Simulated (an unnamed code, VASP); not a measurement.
**Sr (fcc) in two plane-wave programs**

One calculation is typed for both programs; each brings its own data sets. How far apart do they land? The cell is taken from a series of runs on this material, whose earlier steps may have relaxed, scaled, displaced or heated it; both programs get it as it stands.

Calculated with the unnamed code; plane waves, with VASP 6.6.1 beside it; HSE06.

### Step 1. The structure

It takes space group Fm-3m (No. 225, cubic). The conventional cell has a = 5.922 Å, b = 5.922 Å, c = 5.922 Å, α = 90.00°, β = 90.00°, γ = 90.00°. Nearest to Sr lie 12 Sr at 4.19 Å.

### Step 2. The unnamed code: single point, HSE06

The unnamed code runs on its default PAW (the set named soft_2) files.

A single point takes one fixed geometry, so differences don't come from the geometry; what else differs is listed under the comparison.

Contents of input.yaml:

```yaml
crystal:
  lattice:
    - [0.0, 2.961165077, 2.961165077]
    - [2.961165077, 0.0, 2.961165077]
    - [2.961165077, 2.961165077, 0.0]
  atoms:
    - { symbol: Sr, position: [0.0, 0.0, 0.0] }
basis:
  ecutwfc: 420
  xc_grid: 2
hamiltonian:
  xc: hse06
kpoints:
  mp_grid: { grid: [7, 7, 7] }
scf:
  occupations: { method: fermi_dirac, width: 0.05 }
  max_iter: 150
output:
  forces: true
  stress: true
checkpoint:
  write: "../Sr.hse06.run"
  compress: false
  write_wavefunctions: false
  write_every: 100000
```

Run with:

```bash
dft run input.yaml --threads 8 --pin off --max-ram 13189MiB --backend cpu --events-out ev --progress --plain --runs-dir out
```

Numbers of over 12 decimals in the logs are rounded to 6 here.

The log of the run:

```text
Warning: output.stress: scf.convergence.dr2_threshold = 1e-7 eV (the SCF's general default) is looser than the 1e-10 eV advised for a printed stress (1e-10 eV for each atom of the cell: 1). What an SCF threshold leaves in a stress goes as its square root, and in the free energy as the threshold itself, and one threshold admits the most on a small cell: [figures from the program's tests cut] Set scf.convergence.dr2_threshold to 1e-10 eV or tighter. The threshold is an SCF's pass mark: one that does not reach it within its budget of iterations ends unconverged, or closes short of it on a stop that the run arms, and scf.convergence.dr2_threshold's page says what that costs each kind of run
Warning: output.stress: scf.exx.energy_threshold = 1e-6 eV is looser than the 1e-8 eV advised for a stress under a hybrid functional (1e-8 eV for each atom of the cell: 1). Every SCF of the exchange loop can meet its threshold on dr2 while the loop round them stops early: no threshold on dr2 bounds what that leaves in the stress. Set scf.exx.energy_threshold to 1e-8 eV or tighter. The threshold is the loop's pass mark: a loop that does not reach it within its budget of cycles ends unconverged, and scf.exx.energy_threshold's page has the law
Engine: dft, aarch64-unknown-linux-gnu
Pseudopotentials: kind: paw
Pseudopotential: Sr, paw, valence charge 10, recommended cutoff 420 eV (normal), Sr.paw
Functional definition: HSE06
  parameter a = 0.25
  parameter omega = 0.11/bohr
  exchange = pbe_x - a*pbe_x_sr(omega) + a*exact_x_sr(omega)
  correlation = pbe_c
Crystal: 1 atoms, lattice volume = 51.930 Å³
Basis set: ecut = 420 eV, 965 PW (Γ), exchange–correlation on 60×60×60 points (8 copies of the dense FFT grid, shifted against one another)
Bands: 9, of which v1, the nominal top of the filled ones, is band 5 counted from 1 (4 counted from 0)
Symmetry: 48 space group operations
Space group: Fm-3m (ITA 225), of the structure as read, at distance tolerance 3.7e-5 Å
k-points: 20 of 343
Non-local potential: Sr, projectors of the file, l = 0: 3, l = 1: 2, l = 2: 2
PAW form: soft (Blöchl's): semilocal exchange-correlation on the pseudo side does not see the compensation charge
PAW frozen core: Sr, regenerated for the run's functional, and the local potential with it (the file was generated under x = pbe(κ = 0.804, μ = 0.219515), c = pbe(β = 0.066725))
PAW one-centre angular grid: Sr, 110 points (default); XC on 64 Gauss nodes
Initial density: superposition of atomic densities (neutral atoms: chi_scale 0, normalization atom), corrected by the library's trained network
Initial wavefunctions: pseudopotential atomic-orbital guess
Functional: x = pbe(κ = 0.804, μ = 0.219515), c = pbe(β = 0.066725), warm-up for x = pbe(κ = 0.804, μ = 0.219515) + 0.25 (exact − pbe) at short range (hse, ω = 0.207870 Å⁻¹), c = pbe(β = 0.066725); HSE06 as pw.x's `hse` composes it (authors' and Libxc's form: `xc: wpbeh`)
SCF iter   1: F=—  HF=-3544.223641 eV  |F-HF|=—  |Δ(HF+E_count)|=         —  Δρ=1.48e-3  dr2=1.56e-3  ethr=1.77e-3  ⟨swp⟩=10.1  Hψ=1006  notcnv=0
preconditioner: auto → none  [metal: Δε(μ)=0.081 eV  Ē_g=3.589 eV  σ=0.050 eV  W_gap=0.38  n_scr=8 (ndim 8)  ℏωp=7.3 eV  f_vac=0.000  D(μ)=1.55/eV (n_scr^D=14)  sad-step TF]
SCF iter   2: F=—  HF=-3544.223801 eV  |F-HF|=—  |Δ(HF+E_count)|=   1.60e-4  Δρ=9.56e-4  dr2=7.60e-4  ethr=1.56e-5  ⟨swp⟩=3.4  Hψ=423  notcnv=0  defer=1
iter 3 solved again at ethr=1.59e-7 eV; its pass at ethr=7.60e-6 eV (dr2=1.59e-5 eV) is discarded
SCF iter   3: F=—  HF=-3544.223724 eV  |F-HF|=—  |Δ(HF+E_count)|=   7.67e-5  Δρ=2.70e-4  dr2=2.04e-5  ethr=1.59e-7  ⟨swp⟩=3.5  Hψ=692  notcnv=0
eigensolver tolerance schedule calibrated: the retry pair's looser diagonalisation under-reported the residual by θ = 0.22 (0.13/decade); ethr = c·dr2/N_el runs at the constant in force after the calibration composes with the one it found (an armed cap, an earlier calibration), c = 5.7e-2
SCF iter   4: F=—  HF=-3544.223724 eV  |F-HF|=—  |Δ(HF+E_count)|=   2.98e-7  Δρ=1.56e-4  dr2=5.25e-6  ethr=1.17e-7  ⟨swp⟩=3.0  Hψ=379  notcnv=0
SCF iter   5: F=—  HF=-3544.223723 eV  |F-HF|=—  |Δ(HF+E_count)|=   1.39e-6  Δρ=4.06e-5  dr2=3.34e-7  ethr=3.01e-8  ⟨swp⟩=2.9  Hψ=306  notcnv=0
SCF iter   6: F=-3544.223723 eV  HF=-3544.223723 eV  |F-HF|=2.64e-11  |Δ(HF+E_count)|=   5.89e-8  Δρ=9.72e-7  dr2=2.76e-10  ethr=1.92e-9  ⟨swp⟩=3.0  Hψ=383  notcnv=0
SCF 1 converged in 6 iterations: F = -3544.223723 eV  dr2 = 2.76e-10
  greatest PAW one-centre occupation: 0.988 electrons in one spin orbital (limit 2), on the Sr atom at site 0 (counted from 0), in its partial waves of l = 0
Initial density: handed on by an earlier stage of this run
Initial wavefunctions: those handed on with the density
Functional: x = pbe(κ = 0.804, μ = 0.219515) + 0.25 (exact − pbe) at short range (hse, ω = 0.207870 Å⁻¹), c = pbe(β = 0.066725); HSE06 as pw.x's `hse` composes it (authors' and Libxc's form: `xc: wpbeh`)
Exchange kernel: α = 0.2500, screened, ω = 0.2079 Å⁻¹, Wigner–Seitz truncation, v(0) = 1046.9234 eV·Å³, q-mesh 7×7×7, nearest image of the exchange supercell L = 29.31 Å, pair-density grid 15×15×15, without the augmentation charges, whose exchange is taken in its separable form by FFT convolution over the k-point mesh (sized by the pseudopotential files, 24×24×24 at the most), smooth part of the exact exchange by density-matrix convolution
Frozen-core exchange: fock
iter 1 solved again at ethr=1.52e-5 eV; its pass at ethr=1.00e-1 eV (dr2=2.65e-3 eV) is discarded
SCF iter   1: F=—  HF=-3546.760157 eV  |F-HF|=—  |Δ(HF+E_count)|=         —  Δρ=1.80e-3  dr2=2.94e-3  ethr=1.52e-5  ⟨swp⟩=5.2  Hψ=985  notcnv=0
preconditioner: auto → none  [metal: Δε(μ)=0.027 eV  Ē_g=4.242 eV  σ=0.050 eV  W_gap=0.13  n_scr=8 (ndim 8)  ℏωp=7.3 eV  f_vac=0.000  D(μ)=1.51/eV (n_scr^D=14)]
SCF iter   2: F=—  HF=-3546.759351 eV  |F-HF|=—  |Δ(HF+E_count)|=   8.06e-4  Δρ=8.62e-4  dr2=1.04e-3  ethr=1.52e-5  ⟨swp⟩=2.7  Hψ=299  notcnv=0
SCF iter   3: F=—  HF=-3546.762841 eV  |F-HF|=—  |Δ(HF+E_count)|=   3.49e-3  Δρ=4.75e-4  dr2=2.31e-4  ethr=2.43e-6  ⟨swp⟩=3.6  Hψ=390  notcnv=0
SCF iter   4: F=—  HF=-3546.762785 eV  |F-HF|=—  |Δ(HF+E_count)|=   5.58e-5  Δρ=4.11e-5  dr2=2.40e-5  ethr=1.07e-6  ⟨swp⟩=3.0  Hψ=315  notcnv=0
SCF iter   5: F=—  HF=-3546.762905 eV  |F-HF|=—  |Δ(HF+E_count)|=   1.20e-4  Δρ=8.44e-5  dr2=8.59e-6  ethr=5.18e-9  ⟨swp⟩=4.8  Hψ=633  notcnv=0
SCF iter   6: F=-3546.762903 eV  HF=-3546.762903 eV  |F-HF|=1.74e-8  |Δ(HF+E_count)|=   2.31e-6  Δρ=1.19e-5  dr2=1.38e-6  ethr=5.18e-9  ⟨swp⟩=3.5  Hψ=320  notcnv=0
SCF 2 stopped early in 6 iterations: F = -3546.762903 eV  dr2 = 1.38e-6
  greatest PAW one-centre occupation: 0.989 electrons in one spin orbital (limit 2), on the Sr atom at site 0 (counted from 0), in its partial waves of l = 0
hybrid outer 1: dexx = +4.510e-3 eV, tail = 5.44e-6 eV
Exchange kernel: α = 0.2500, screened, ω = 0.2079 Å⁻¹, Wigner–Seitz truncation, v(0) = 1046.9234 eV·Å³, q-mesh 7×7×7, nearest image of the exchange supercell L = 29.31 Å, pair-density grid 15×15×15, without the augmentation charges, whose exchange is taken in its separable form by FFT convolution over the k-point mesh (sized by the pseudopotential files, 24×24×24 at the most), smooth part of the exact exchange by density-matrix convolution
Frozen-core exchange: fock
SCF iter   1: F=—  HF=-3546.762934 eV  |F-HF|=—  |Δ(HF+E_count)|=         —  Δρ=3.58e-5  dr2=8.96e-7  ethr=2.72e-7  ⟨swp⟩=4.3  Hψ=488  notcnv=0
preconditioner: auto → none  [metal: Δε(μ)=0.014 eV  Ē_g=4.245 eV  σ=0.050 eV  W_gap=0.07  n_scr=8 (ndim 8)  ℏωp=7.3 eV  f_vac=0.000  D(μ)=1.50/eV (n_scr^D=14)]
SCF iter   2: F=—  HF=-3546.762934 eV  |F-HF|=—  |Δ(HF+E_count)|=   1.62e-7  Δρ=1.36e-5  dr2=1.72e-7  ethr=3.63e-9  ⟨swp⟩=3.0  Hψ=308  notcnv=0
SCF iter   3: F=—  HF=-3546.762935 eV  |F-HF|=—  |Δ(HF+E_count)|=   5.00e-7  Δρ=7.62e-6  dr2=7.64e-8  ethr=1.57e-10  ⟨swp⟩=4.2  Hψ=466  notcnv=0  defer=1
SCF iter   4: F=-3546.762935 eV  HF=-3546.762935 eV  |F-HF|=2.53e-9  |Δ(HF+E_count)|=   3.74e-8  Δρ=2.76e-6  dr2=8.70e-9  ethr=1.57e-10  ⟨swp⟩=3.0  Hψ=326  notcnv=0  defer=1
SCF 3 converged in 4 iterations: F = -3546.762935 eV  dr2 = 8.70e-9
  Residual-converged pass: ⟨swp⟩=3.3  Hψ=353  notcnv=0  max |occ|·‖R‖ = 2.4e-6 eV (tolerance 2.4e-6 eV)  dr2=8.63e-9  dr2_onsite=7.46e-11  max |Δocc| = 9.1e-12
hybrid outer 2: dexx = +8.225e-7 eV, tail = 1.94e-8 eV, Δε = 1.89e-3 eV (about 1.14e-4 eV left of the loop's levels)
hybrid SCF converged: 2 outer / 10 inner (+6 warm-up), last move |dexx| = 8.23e-7 eV, tail = 1.94e-8 eV
Stability not checked: this state was not tested for a lower state beside it, because the functional holds exact exchange (a hybrid, or Hartree-Fock), whose exchange loop this test does not read (fock_operator; see scf.lower_state_search)
Free energy (F): -3546.762935 eV
Frozen-core exchange: fock
Harris-Foulkes:  -3546.762935 eV  (|F-HF|=2.53e-9)
Internal energy: -3546.751982 eV  (E = F + TS)
E sigma→0 (E₀):  -3546.757458 eV
Entropy (-TS):   -0.010953 eV (-10.953 meV/atom)
Fermi energy:    5.556976 eV
--- Per-component energies (eV) ---
  E_band       = -147.321715
  E_kinetic    = 241.892266
  E_local      = -753.516072  (includes V_loc(G=0)·N_el)
  E_nonlocal   = 202.500866
  E_hartree    = 188.765586
  E_xc         = -137.018796
  E_vxc        = -127.271530  (∫ρ·V_xc dr)
  E_exx        = -22.544925  (= α·E_x^exact, valence–valence)
  E_paw        = -2709.073648  (= ΣΔE_a)
  E_vpaw       = -43.368540  (= ΣTr[D̂ρ^β])
  E_aug_tail   = -0.000001  (compensation charges beyond the density's cutoff)
  E_ewald      = -557.385241
  E_core_change = -0.372015  (= ΣΔE_core)
  E_smearing   = -0.010953  (= −TS)
  E_closure    = -0.000001  (closes the sum)
  Σ components = -3546.762935   (vs F -3546.762935, Δ=-4.55e-13)
--- Forces (eV/Å), atoms counted from 1 ---
  atom   1  Sr    -0.00000000     0.00000000    -0.00000000
  max |Σ_I F_I| component: 5.14e-33 eV/Å
--- Stress (GPa, compression-positive) ---
        1.308156       0.000000       0.000000
        0.000000       1.308156      -0.000000
        0.000000      -0.000000       1.308156
  P = ⅓ Tr σ = 1.3082 GPa (13.082 kbar)
--- Band table (eV; the first three rows and the last of 20) ---
  k-point 0: bands = ["-33.9101", "-14.5017", "-14.5017", "-14.5017", "1.0991", "8.5262", "8.5262"]
  k-point 1: bands = ["-33.9064", "-14.5530", "-14.5081", "-14.5081", "1.4970", "7.9627", "8.6662"]
  k-point 2: bands = ["-33.8980", "-14.6646", "-14.5225", "-14.5225", "2.5811", "6.9264", "8.6121"]
  k-point 19: bands = ["-33.8845", "-14.6776", "-14.6637", "-14.5841", "5.5523", "6.1540", "6.4988"]
  guard bands above this table: 2 of the run's 9 bands. The solve was not asked for them (output.publish_guard_bands: true or output.eigenvalues: true publishes all)
```

Wall time 4.4 s (8 threads of Arm Neoverse V2, shared host).

The run ends at a pressure of 1.31 GPa.

### Step 3. VASP: single point, HSE06

The same cell, functional, mesh and smearing now go to VASP, with its own data sets.

Lines of VASP's logs that name or quote its potential files are left out.

The run reads the wave functions of an earlier VASP run, which isn't shown here.

Contents of INCAR:

```
SYSTEM = Sr
PREC = Accurate
ENCUT = 400
EDIFF = 1E-06
NELM = 100
ISMEAR = -1
SIGMA = 0.05
LREAL = .FALSE.
ALGO = Normal
LHFCALC = .TRUE.
AEXX = 0.25
GGA = PE
HFSCREEN = 0.208
LASPH = .TRUE.
NBANDS = 11
PRECFOCK = Fast
LORBIT = 11
LWAVE = .FALSE.
LCHARG = .FALSE.
KPAR = 8
ISIF = 2
```

Contents of POSCAR:

```
Sr
1.0
    0.0000000000      2.9611650770      2.9611650770
    2.9611650770      0.0000000000      2.9611650770
    2.9611650770      2.9611650770      0.0000000000
Sr
1
Direct
    0.0000000000      0.0000000000      0.0000000000
```

Contents of KPOINTS:

```
Automatic mesh
0
Gamma
7 7 7
0 0 0
```

PAW data sets: Sr_sv (PBE family, release 64).

Run with:

```bash
mpirun -np 8 vasp_std
```

The log of the run:

```text
[banner, memory and clock lines left out]
running    8 mpi-ranks, on    1 nodes
 distrk:  each k-point on    1 cores,    8 groups
 distr:  one band on    1 cores,    1 groups

 POSCAR found type information on POSCAR Sr
 POSCAR found :  1 types and       1 ions
|                                                                             |
|           W    W    AA    RRRRR   N    N  II  N    N   GGGG   !!!           |
|           W    W   A  A   R    R  NN   N  II  NN   N  G    G  !!!           |
|           W    W  A    A  R    R  N N  N  II  N N  N  G       !!!           |
|           W WW W  AAAAAA  RRRRR   N  N N  II  N  N N  G  GGG   !            |
|           WW  WW  A    A  R   R   N   NN  II  N   NN  G    G                |
|           W    W  A    A  R    R  N    N  II  N    N   GGGG   !!!           |
|                                                                             |
|     For optimal performance we recommend to set                             |
|       NCORE = 2 up to number-of-cores-per-socket                            |
|     NCORE specifies how many cores store one orbital (NPAR=cpu/NCORE).      |
|     This setting can greatly improve the performance of VASP for DFT.       |
|     The default, NCORE=1 might be grossly inefficient on modern             |
|     multi-core architectures or massively parallel machines. Do your        |
|     Unfortunately you need to use the default for GW and RPA                |
|     calculations (for HF NCORE is supported but not extensively tested      |
|     yet).                                                                   |
|                                                                             |

 LDA part: xc-table for (Slater+PW92), standard interpolation
 found WAVECAR, reading the header
 POSCAR, INCAR and KPOINTS ok, starting setup
 FFT: planning ... GRIDC
 FFT: planning ... GRID_SOFT
 FFT: planning ... GRID
 reading WAVECAR
 the WAVECAR file was read successfully
 initial charge from wavefunction
 entering main loop
       N       E                     dE             d eps       ncg     rms          rms(c)
DAV:   1    -0.159088448581E+01   -0.15909E+01   -0.16869E-01   493   0.240E+00    0.555E-01
DAV:   2    -0.159409914038E+01   -0.32147E-02   -0.62243E-03   543   0.372E-01    0.349E-01
DAV:   3    -0.159374226052E+01    0.35688E-03   -0.47220E-04   506   0.144E-01    0.236E-01
DAV:   4    -0.159351822296E+01    0.22404E-03   -0.17108E-04   499   0.904E-02    0.140E-01
DAV:   5    -0.159344065599E+01    0.77567E-04   -0.12550E-04   648   0.560E-02    0.830E-02
DAV:   6    -0.159341853303E+01    0.22123E-04   -0.40535E-05   548   0.284E-02    0.505E-02
DAV:   7    -0.159341298358E+01    0.55494E-05   -0.20209E-05   651   0.187E-02    0.309E-02
DAV:   8    -0.159341195442E+01    0.10292E-05   -0.56093E-06   544   0.887E-03    0.189E-02
DAV:   9    -0.159341192907E+01    0.25355E-07   -0.21711E-06   440   0.530E-03
   1 F= -.15934119E+01 E0= -.15879458E+01  d E =-.109323E-01
```

Parts of OUTCAR (step 3):

```text
ion  position               nearest neighbor table
   1  0.000  0.000  0.000-

  LATTYP: Found a face centered cubic cell.
 ALAT       =     5.9223301540

 Subroutine GETGRP returns: Found 48 space group operations
 (whereof 48 operations were pure point group operations)

The static configuration has the point symmetry O_h .

 Found     20 irreducible k-points:

   k-points           NKPTS =     20   k-points in BZ     NKDIM =    343   number of bands    NBANDS=     11

   dimension x,y,z NGX =    28 NGY =   28 NGZ =   28
   dimension x,y,z NGXF=    56 NGYF=   56 NGZF=   56

   ENCUT  =  400.0 eV  29.40 Ry    5.42 a.u.   6.83  6.83  6.83*2*pi/ulx,y,z

   NELECT =      10.0000    total number of electrons

 k-points in reciprocal lattice and weights: Automatic mesh
   0.00000000  0.00000000  0.00000000       0.003
   0.14285714  0.00000000  0.00000000       0.023
   0.28571429  0.00000000  0.00000000       0.023
   0.42857143  0.00000000  0.00000000       0.023
   0.14285714  0.14285714  0.00000000       0.017
   0.28571429  0.14285714  0.00000000       0.070
   0.42857143  0.14285714  0.00000000       0.070
  -0.42857143  0.14285714  0.00000000       0.070
  -0.28571429  0.14285714  0.00000000       0.070
[...]
-0.42857143  0.42857143  0.14285714       0.070
  -0.28571429  0.42857143  0.14285714       0.070

  exchange ACFDT corr.  =         0.00000000  see jH, gK, PRB 81, 115126

 average (electrostatic) potential at core
       1 -36.3548

 E-fermi :   1.8621

 k-point     1 :       0.0000    0.0000    0.0000
  band No.  band energies     occupation
      1     -37.6819      2.00000
      2     -18.2570      2.00000
      3     -18.2570      2.00000
      4     -18.2570      2.00000
      5      -2.5944      2.00000
      6       4.8220      0.00000
      7       4.8220      0.00000
      8       4.8220      0.00000
      9       6.4910      0.00000
     10       6.4910      0.00000
    ...

 k-point     2 :       0.1429    0.0000    0.0000
  band No.  band energies     occupation
      1     -37.6782      2.00000
      2     -18.3077      2.00000
      3     -18.2634      2.00000
      4     -18.2634      2.00000
      5      -2.1966      2.00000
      6       4.2645      0.00000
      7       4.9630      0.00000
      8       4.9630      0.00000
      9       6.2964      0.00000
     10       6.2964      0.00000
    ...

 k-point     3 :       0.2857    0.0000    0.0000
  band No.  band energies     occupation
      1     -37.6698      2.00000
      2     -18.4183      2.00000
      3     -18.2776      2.00000
      4     -18.2776      2.00000
      5      -1.1126      2.00000
      6       3.2320      0.00000
      7       4.9092      0.00000
      8       4.9092      0.00000
      9       6.5741      0.00000
     10       6.5741      0.00000
    ...

  Total        0.4093797      0.4093797      0.4093797      0.0000000      0.0000000     -0.0000000
  in kB       12.6304560     12.6304560     12.6304560      0.0000000      0.0000000     -0.0000000
  external PRESSURE =      12.6304560 kB  Pullay stress =       0.0000000 kB

  energy-cutoff  :      400.00
  volume of cell :       51.93
      direct lattice vectors                 reciprocal lattice vectors
     0.000000000  2.961165077  2.961165077    -0.168852457  0.168852457  0.168852457
     2.961165077  0.000000000  2.961165077     0.168852457 -0.168852457  0.168852457
     2.961165077  2.961165077  0.000000000     0.168852457  0.168852457 -0.168852457

 POSITION                                       TOTAL-FORCE (eV/Angst)
 -----------------------------------------------------------------------------------
      0.00000      0.00000      0.00000        -0.000000      0.000000      0.000000
 -----------------------------------------------------------------------------------
    total drift:                               -0.000000      0.000000     -0.000000

  FREE ENERGIE OF THE ION-ELECTRON SYSTEM (eV)
  ---------------------------------------------------
  free  energy   TOTEN  =        -1.5934119291 eV

  energy  without entropy=       -1.5824796086  energy(sigma->0) =       -1.58794577

 total charge
# of ion       s       p       d       tot
------------------------------------------
    1        2.062   5.769   0.118   7.949

[... 3 further parts left out ...]
```

The run ends at a pressure of 1.26 GPa.

### Step 4. Side by side

Known differences besides the potentials themselves: exact exchange at q = 0 is treated differently, which shows on coarse meshes; VASP keeps PBE cores, the unnamed code makes them for the functional; the cutoff is 420 eV in the unnamed code and 400 eV in VASP; VASP takes a coarser grid for exact exchange (PRECFOCK = Fast). Total energies have different zeros and are not compared.

Compared:

```
      quantity  unnamed  VASP  difference
pressure (GPa)    1.31  1.26       +0.05
```

### Step 5. Outcome

```json
{
 "difference in pressure (single point, HSE06)": "0.045 GPa"
}
```

In words: The difference in pressure is 0.045 GPa (single point, HSE06), within the 1 GPa picked in this series as the mark of a large difference. How closely two codes agree says nothing of how well the functional describes the real material.

[Lines on the potential files, build, host, timing and source positions are cut from VASP's logs without a mark.]

[Logs are printed without paths, hosts, clocks, repeated set-up lines and the standing remarks that a program may print on its own settings, such as how far it seeks lower states.]

[Hosts, paths, dates, database ids (printed as entryN), source tags and the programs' standing remarks are cut or masked in the printed files.]

[VASP runs that did not converge can be left out without a line of their own.]
